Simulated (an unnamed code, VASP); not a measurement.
# TaC in two plane-wave programs, part 2 of 2

Aim: how closely do two programs agree when they are given the same cell, functional and k mesh? The structure shown is the end of the unnamed-code relaxation below.

VASP 6.6.1 and the unnamed code.

So far. Step 3 (VASP: single point, PBEsol, pair 1): The run ends at a pressure of 21.06 GPa.

### Step 6. VASP: single point, PBEsol, pair 2

Level of this step: PBEsol; plane waves and PAW (C, Ta_pv) (VASP).

The same cell, functional, mesh and smearing now go to VASP, with its own data sets.

Input file INCAR:

```
SYSTEM = TaC
PREC = Accurate
ENCUT = 600
EDIFF = 1E-06
NELM = 120
ISMEAR = 1
SIGMA = 0.2
LREAL = .FALSE.
ALGO = Normal
GGA = PS
NBANDS = 13
LASPH = .TRUE.
LORBIT = 11
LWAVE = .FALSE.
LCHARG = .FALSE.
ISIF = 2
GGA_COMPAT = .FALSE.
KPAR = 2
```

Input file POSCAR:

```
TaC
1.0
    0.0773239796      2.2304925488      2.2304925488
    2.2304925488      0.0773239796      2.2304925488
    2.2304925488      2.2304925488      0.0773239796
C Ta
1 1
Direct
    0.5000000000      0.5000000000      0.5000000000
    0.0000000000      0.0000000000      0.0000000000
```

Input file KPOINTS:

```
Automatic mesh
0
Gamma
16 16 16
0 0 0
```

Potentials, in the order of the species: C and Ta_pv (PBE family, release 64).

On the command line:

```console
$ mpirun -np 2 vasp_std
```

Numbers of over 12 decimals in the logs are rounded to 6 here.

The log of the run:

```text
[banner, memory and clock lines left out]
running    2 mpi-ranks, on    1 nodes
[...]
[... a notice as in an earlier step ...]

 LDA part: xc-table for (Slater+PW92), standard interpolation
 POSCAR, INCAR and KPOINTS ok, starting setup
[...]
entering main loop
       N       E                     dE             d eps       ncg     rms          rms(c)
DAV:   1     0.875408584905E+02    0.87541E+02   -0.87040E+03 10842   0.127E+03
DAV:   2    -0.236703318911E+02   -0.11121E+03   -0.10621E+03 13005   0.321E+02
DAV:   3    -0.266556165279E+02   -0.29853E+01   -0.29490E+01 13311   0.467E+01
DAV:   4    -0.266767373965E+02   -0.21121E-01   -0.21103E-01 11992   0.417E+00
[...]
DAV:  10    -0.234335390844E+02    0.25948E-04   -0.66237E-04 13273   0.317E-01    0.420E-02
DAV:  11    -0.234335076468E+02    0.31438E-04   -0.56579E-05 12995   0.766E-02    0.885E-03
DAV:  12    -0.234335073723E+02    0.27445E-06   -0.75845E-06 12962   0.247E-02
   1 F= -.23433507E+02 E0= -.23433702E+02  d E =0.585035E-03
```

From OUTCAR (step 6):

```text
  Total        2.0627794      2.0627794      2.0627794     -0.9679106     -0.9679106     -0.9679106
  in kB      157.0772335    157.0772335    157.0772335    -73.7047832    -73.7047832    -73.7047832
  external PRESSURE =     157.0772335 kB  Pullay stress =       0.0000000 kB

 POSITION                                       TOTAL-FORCE (eV/Angst)
 -----------------------------------------------------------------------------------
      2.26915      2.26915      2.26915         0.000000     -0.000000      0.000000
      0.00000      0.00000      0.00000        -0.000000      0.000000     -0.000000
 -----------------------------------------------------------------------------------
    total drift:                                0.000000      0.000000      0.000000

  FREE ENERGIE OF THE ION-ELECTRON SYSTEM (eV)
  ---------------------------------------------------
  free  energy   TOTEN  =       -23.4335073723 eV

  energy  without entropy=      -23.4340924074  energy(sigma->0) =      -23.43370238

[... 1 part as in an earlier step ...]

[... 2 further parts left out ...]
[key lines of the parts left out:]
E-fermi :   8.7176
```

The run ends at a pressure of 15.71 GPa.

### Step 7. Comparison

What differs besides the data sets and the points named for the pairs above, as far as they apply: the data sets hold 17 valence electrons in the unnamed code (on its PAW soft_1 files) and 15 in VASP. Total energies have different zeros and are not compared.

The two programs side by side:

```csv
quantity,unnamed code,VASP,difference
pressure (GPa),14.76,15.71,-0.94
```

### Step 8. The unnamed code: relaxation, PBEsol

This run makes the geometry at which the two programs are then compared. The cell compared in this pair holds 21.31 Å³, against 21.04 Å³ for the pair before.

The structure compared here is the end of the unnamed-code relaxation.

Input file input.yaml:

```yaml
crystal:
  lattice:
    - [0.0399727225, 2.2153389058, 2.2153389058]
    - [2.2153389058, 0.0399727225, 2.2153389058]
    - [2.2153389058, 2.2153389058, 0.0399727225]
  atoms:
    - { symbol: C, position: [0.5, 0.5, 0.5] }
    - { symbol: Ta, position: [0.0, 0.0, 0.0] }
  conventional_axes: [[-1, 1, 0], [0, -1, 1], [1, 1, 1]]
kpoints:
  mp_grid: { grid: [16, 16, 16] }
hamiltonian:
  xc: pbesol
  pseudopotentials: { kind: paw, paw: { folder: soft_1 }, xc_functional: pbe }
scf:
  occupations: { method: methfessel_paxton, width: 0.2 }
output:
  forces: true
  stress: true
  eigenvalues: true
relax:
  adjacent_minimum: "off"
  f_tol: 0.001
  max_steps: 60
  cell: { stress_tol: 0.01, fix: [a, b, gamma] }
```

On the command line:

```console
$ dft run input.yaml --threads 4 --pin off --max-ram 10240MiB --backend cpu --events-out ev --progress --plain --runs-dir out
```

The log of the run:

```text
[...]
Crystal: 2 atoms, lattice volume = 21.156 Å³
Basis set: ecut = 420 eV, 411 PW (Γ), exchange–correlation on 48×48×48 points (8 copies of the dense FFT grid, shifted against one another)
Bands: 13, of which v1, the nominal top of the filled ones, is band 9 counted from 1 (8 counted from 0)
Symmetry: 12 space group operations
[...]
k-points: 417 of 4096
[...]
k-point 416: bands = [... 5 lower, 11.5132, 15.1168, 15.1168, 23.2650, 23.2650, 24.2715, 26.2080, 30.7569]
--- Relaxed structure (5 steps of the walk, 5 accepted, 2 SCFs on fresh bases) ---
[...]
cell:  # Å, volume = 21.3098 Å³
    - [0.050803, 2.226169, 2.226169]
    - [2.226169, 0.050803, 2.226169]
    - [2.226169, 2.226169, 0.050803]
  atoms:
    - { symbol: C, position: [0.500000, 0.500000, 0.500000] }
    - { symbol: Ta, position: [0, 0, 0] }
[key lines of the parts left out:]
SCF converged after 4 iterations
Free energy (F): -10055.424142 eV
Fermi energy:    20.532712 eV
P = ⅓ Tr σ = 9.6280 GPa (96.280 kbar)
```

The job ended after 14 s (4 threads of Arm Neoverse V1, shared host; peak memory 0.43 GiB).

### Step 9. VASP: single point, PBEsol, pair 3

The same cell, functional, mesh and smearing now go to VASP, with its own data sets.

INCAR is that of step 6.

Input file POSCAR:

```
TaC
1.0
    0.0508029407      2.2261691240      2.2261691240
    2.2261691240      0.0508029407      2.2261691240
    2.2261691240      2.2261691240      0.0508029407
C Ta
1 1
Direct
    0.5000000000      0.5000000000      0.5000000000
    0.0000000000      0.0000000000      0.0000000000
```

KPOINTS is that of step 6.

On the command line:

```console
$ mpirun -np 2 vasp_std
```

The log of the run:

```text
[... set-up lines as in an earlier step ...]
 entering main loop
       N       E                     dE             d eps       ncg     rms          rms(c)
DAV:   1     0.878954771787E+02    0.87895E+02   -0.86674E+03 10842   0.127E+03
DAV:   2    -0.236451113603E+02   -0.11154E+03   -0.10632E+03 13037   0.322E+02
DAV:   3    -0.267075183817E+02   -0.30624E+01   -0.30317E+01 13201   0.473E+01
DAV:   4    -0.267290360212E+02   -0.21518E-01   -0.21505E-01 12045   0.427E+00
[...]
DAV:  10    -0.234848537979E+02    0.30307E-04   -0.69425E-04 13352   0.322E-01    0.418E-02
DAV:  11    -0.234848221214E+02    0.31677E-04   -0.56666E-05 13048   0.764E-02    0.907E-03
DAV:  12    -0.234848218344E+02    0.28694E-06   -0.82036E-06 12977   0.253E-02
   1 F= -.23484822E+02 E0= -.23485408E+02  d E =0.175738E-02
```

From OUTCAR (step 9):

```text
  Total        1.3980813      1.3980813      1.3980813     -0.6394083     -0.6394083     -0.6394083
  in kB      105.1145182    105.1145182    105.1145182    -48.0738064    -48.0738064    -48.0738064
  external PRESSURE =     105.1145182 kB  Pullay stress =       0.0000000 kB

 POSITION                                       TOTAL-FORCE (eV/Angst)
 -----------------------------------------------------------------------------------
      2.25157      2.25157      2.25157         0.000000     -0.000000      0.000000
      0.00000      0.00000      0.00000        -0.000000      0.000000     -0.000000
 -----------------------------------------------------------------------------------
    total drift:                                0.000000      0.000000      0.000000

  FREE ENERGIE OF THE ION-ELECTRON SYSTEM (eV)
  ---------------------------------------------------
  free  energy   TOTEN  =       -23.4848218344 eV

  energy  without entropy=      -23.4865792157  energy(sigma->0) =      -23.48540763

[... 1 part as in an earlier step ...]

[... 2 further parts left out ...]
[key lines of the parts left out:]
E-fermi :   8.5903
```

The run ends at a pressure of 10.51 GPa.

### Step 10. Comparison

What differs besides the data sets and the points named for the pairs above, as far as they apply: the data sets hold 17 valence electrons in the unnamed code (on its PAW soft_1 files) and 15 in VASP. Total energies have different zeros and are not compared.

Both answers:

```csv
quantity,unnamed code,VASP,difference
pressure (GPa),9.63,10.51,-0.88
```

### Step 11. What came out

- difference in pressure (single point, PBEsol, pair 1): -1.0 GPa
- difference in pressure (single point, PBEsol, pair 2): -0.94 GPa
- difference in pressure (single point, PBEsol, pair 3): -0.88 GPa

**Reading.** The difference in pressure is -1.0 GPa (single point, PBEsol, pair 1), at about the 1 GPa picked in this series as the mark of a large difference. The data sets hold unlike numbers of valence electrons (17 in the unnamed code and 15 in VASP), so part of the differences may come from the potentials. 1 further pair of this series is not shown here. Such differences can come from data sets, numerical settings and the points named under the comparisons, not from the functional's error against experiment.

[Lines on the potential files, build, host, timing and source positions are cut from VASP's logs without a mark.]

[Logs are printed without paths, hosts, clocks, repeated set-up lines and the standing remarks that a program may print on its own settings, such as how far it seeks lower states.]

[Hosts, paths, dates, database ids (printed as entryN), source tags and the programs' standing remarks are cut or masked in the printed files.]

[VASP runs that did not converge can be left out without a line of their own.]
